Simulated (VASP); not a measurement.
# ScZn (P4/mmm) in VASP: single point with PBEsol

Aim: the single point of ScZn with PBEsol.

All numbers are computed with VASP 6.6.1; they aren't measurements. Logs are shortened: lines on timing, memory, paths and dates and some standing lists are left out, and cuts for length are marked.

## (1) The cell of the first run

It takes space group P4/mmm (No. 123, tetragonal). Conventional cell: a = 3.350 Å, b = 3.350 Å, c = 3.317 Å, α = 90.00°, β = 90.00°, γ = 90.00°. Sc (site symmetry 4/mmm) has 8 Zn at 2.89 Å and 6 Sc at 3.32 to 3.35 Å within 3.8 Å. Within 3.8 Å of Zn (site symmetry 4/mmm) lie 8 Sc at 2.89 Å and 6 Zn at 3.32 to 3.35 Å.

## (2) Single point, PBEsol (zz strain of -1 %)

INCAR

```
SYSTEM = ScZn
ALGO = Normal
EDIFF = 1E-6
ENCUT = 520
GGA = PS
ISIF = 2
ISMEAR = -1
LASPH = .True.
LCHARG = .False.
LREAL = .False.
LWAVE = .False.
NBANDS = 18
NELM = 80
PREC = Accurate
SIGMA = 0.03
```

KPOINTS

```
k-points
0
Gamma
  10 10 10
  0 0 0
```

POSCAR

```
ScZn
1.0
    3.3500000000      0.0000000000      0.0000000000
    0.0000000000      3.3500000000      0.0000000000
    0.0000000000      0.0000000000      3.3165000000
Sc Zn
1 1
Direct
    0.0000000000      0.0000000000      0.0000000000
    0.5000000000      0.5000000000      0.5000000000
```

Potentials or basis: VASP PAW PBE potentials, release 64 (Sc_sv, Zn).

Run with:

```
$ cat potpaw_PBE.64/Sc_sv/POTCAR potpaw_PBE.64/Zn/POTCAR > POTCAR
$ mpirun -np 1 vasp_std > vasp.out
```

OUTCAR:

```text
SYSTEM = ScZn
   EDIFF = 1E-6
   ENCUT = 520
   GGA = PS
   ISIF = 2
   ISMEAR = -1
   LASPH = .True.
   LREAL = .False.
   NELM = 80
   PREC = Accurate

 ion  position               nearest neighbor table
   1  0.000  0.000  0.000-   2 2.89   2 2.89   2 2.89   2 2.89   2 2.89   2 2.89   2 2.89   2 2.89

   2  0.500  0.500  0.500-   1 2.89   1 2.89   1 2.89   1 2.89   1 2.89   1 2.89   1 2.89   1 2.89

  LATTYP: Found a simple tetragonal cell.
 ALAT       =     3.3500000000
 C/A-ratio  =     0.9900000000

  Lattice vectors:

 A1 = (   3.3500000000,   0.0000000000,   0.0000000000)
 A2 = (   0.0000000000,   3.3500000000,   0.0000000000)
 A3 = (   0.0000000000,   0.0000000000,   3.3165000000)

Analysis of symmetry for initial positions (statically):
=====================================================================
 Subroutine PRICEL returns:
 Original cell was already a primitive cell.

 Routine SETGRP: Setting up the symmetry group for a
 simple tetragonal supercell.

 Subroutine GETGRP returns: Found 16 space group operations
 (whereof 16 operations were pure point group operations)
 out of a pool of 16 trial point group operations.

The static configuration has the point symmetry D_4h.

Analysis of symmetry for dynamics (positions and initial velocities):
=====================================================================
 Subroutine PRICEL returns:
 Original cell was already a primitive cell.

 Routine SETGRP: Setting up the symmetry group for a
 simple tetragonal supercell.

 Subroutine GETGRP returns: Found 16 space group operations
 (whereof 16 operations were pure point group operations)
 out of a pool of 16 trial point group operations.

The dynamic configuration has the point symmetry D_4h.

 Subroutine INISYM returns: Found 16 space group operations
 (whereof 16 operations are pure point group operations),
 and found     1 'primitive' translations

----------------------------------------------------------------------------------------

                                     Primitive cell

  volume of cell :      37.2194

  direct lattice vectors                    reciprocal lattice vectors
     3.350000000  0.000000000  0.000000000     0.298507463  0.000000000  0.000000000
     0.000000000  3.350000000  0.000000000     0.000000000  0.298507463  0.000000000
     0.000000000  0.000000000  3.316500000     0.000000000  0.000000000  0.301522690

[... 80 lines left out ...]
   LASPH  =      T    aspherical Exc in radial PAW
   ENCUT  =  520.0 eV  38.22 Ry    6.18 a.u.   6.23  6.23  6.17*2*pi/ulx,y,z
   NELM   =     80;   NELMIN=  2; NELMDL= -5     # of ELM steps
   EDIFF  = 0.1E-05   stopping-criterion for ELM
   LREAL  =      F    real-space projection
   EDIFFG = 0.1E-04   stopping-criterion for IOM
   NSW    =      0    number of steps for IOM
   IBRION =     -1    ionic relax: 0-MD 1-quasi-New 2-CG
   NFREE  =      0    steps in history (QN), initial steepest desc. (CG)
   ISIF   =      2    stress and relaxation
   ISYM   =      2    0-nonsym 1-usesym 2-fastsym
   POTIM  = 0.5000    time-step for ionic-motion
   TEBEG  =    0.0;   TEEND  =   0.0 temperature during run
   PSTRESS=    0.0 pullay stress
   NELECT =      23.0000    total number of electrons
   NUPDOWN=      -1.0000    fix difference up-down
   EMIN   =  10.00;   EMAX   =-10.00  energy-range for DOS
   EFERMI =   0.00;   METHOD = LEGACY
   ISMEAR =    -1;   SIGMA  =   0.03  broadening in eV -4-tet -1-fermi 0-gaus
   EFERMI_NEDOS =   21; number of points for ismear=-14 and -15
   IALGO  =     38    algorithm
   IMIX   =      4    mixing-type and parameters
     AMIX     =   0.40;   BMIX     =  1.00
     AMIX_MAG =   1.60;   BMIX_MAG =  1.00
  volume/ion in A,a.u.               =      18.61       125.58
  Fermi-wavevector in a.u.,A,eV,Ry     =   1.394422  2.635076 26.455342  1.944413
  Thomas-Fermi vector in A             =   2.517973
   LORBIT       =      0    0 simple, 1 ext, 2 COOP (PROOUT), +10 PAW based schemes
   GGA     = PS    functional components
   LHFCALC =     F    Hartree Fock is set to
   AEXX    =    0.0000 exact exchange contribution
   IVDW    =     0    specifies the selected vdW correction
   LEPSILON=     F    determine dielectric tensor
   LRPA    =     F    only Hartree local field effects (RPA)
 non-spin polarized calculation
  energy-cutoff  :      520.00
  volume of cell :       37.22
 maximum number of plane-waves:      1021
 NGX is ok and might be reduce to    28
   NGX = 13   NGY = 13   NGZ = 13

 number of electron      22.9999993 magnetization

 Free energy of the ion-electron system (eV)
  ---------------------------------------------------
  ext. energy  EPLUGINS =         0.00000000
  ---------------------------------------------------
  free energy    TOTEN  =        -8.95386081 eV

  energy without entropy =       -8.94782117  energy(sigma->0) =       -8.95084099

 E-fermi :   3.5898     XC(G=0): -10.9785

 val. band max:        3.5785767946   @ k =   0.3000   0.1000   0.5000
 cond. band min:       3.5983821152   @ k =   0.1000   0.0000   0.0000
 fundamental gap:      0.0198053205
 Fermi energy:         3.5898101004

 k-point     1 :       0.0000    0.0000    0.0000
  band No.  band energies     occupation
      1     -45.8595      2.00000
      2     -24.4964      2.00000
      3     -24.4964      2.00000
      4     -24.4892      2.00000
      5      -4.0731      2.00000
      6      -3.5654      2.00000
[... 481 lines left out ...]
      5      -3.5347      2.00000
      6      -3.5029      2.00000
[... 10 lines left out ...]
     17       9.7426      0.00000
     18      10.6063      0.00000

 [... further k-points ...]

------------------------ aborting loop because EDIFF is reached ----------------------------------------

  FORCE on cell =-STRESS in cart. coord.  units (eV):
  Direction    XX          YY          ZZ          XY          YZ          ZX
  --------------------------------------------------------------------------------------
  -------------------------------------------------------------------------------------
  Total       -0.6126935     -0.6126935     -0.4813649      0.0000000      0.0000000      0.0000000
  in kB      -26.3744993    -26.3744993    -20.7212237      0.0000000      0.0000000      0.0000000
  external PRESSURE =     -24.4900741 kB  Pullay stress =       0.0000000 kB

 VOLUME and BASIS-vectors are now :
 -----------------------------------------------------------------------------
  energy-cutoff  :      520.00
  volume of cell :       37.22
      direct lattice vectors                 reciprocal lattice vectors
     3.350000000  0.000000000  0.000000000     0.298507463  0.000000000  0.000000000
     0.000000000  3.350000000  0.000000000     0.000000000  0.298507463  0.000000000
     0.000000000  0.000000000  3.316500000     0.000000000  0.000000000  0.301522690

 POSITION                                       TOTAL-FORCE (eV/Angst)
 -----------------------------------------------------------------------------------
      0.00000      0.00000      0.00000         0.000000      0.000000      0.000000
      1.67500      1.67500      1.65825         0.000000      0.000000      0.000000
 -----------------------------------------------------------------------------------
    total drift:                                0.000000      0.000000      0.000000

  FREE ENERGIE OF THE ION-ELECTRON SYSTEM (eV)
  ---------------------------------------------------
  free  energy   TOTEN  =        -8.9538608095 eV

  energy  without entropy=       -8.9478211735  energy(sigma->0) =       -8.95084099
```

It took 75 s on 1 thread of Intel Xeon Platinum 8259CL at 2.50GHz (Skylake/Cascade Lake), shared host; peak memory 0.22 GiB.

What came out:

| Quantity | Value |
| --- | --- |
| Free energy | -8.9539 eV |
| Pressure | -2.4 GPa |
| Band gap on the k mesh | zero (an odd number of electrons rules out a gap without spin polarisation) |

Stress tensor (GPa, compression positive):
```
-2.64  0.00  0.00
 0.00 -2.64  0.00
 0.00  0.00 -2.07
```

Caveat: the cell differs from its parent crystal (zz strain of -1 %); the PAW data sets were made with another functional, which shifts forces and pressure a little.
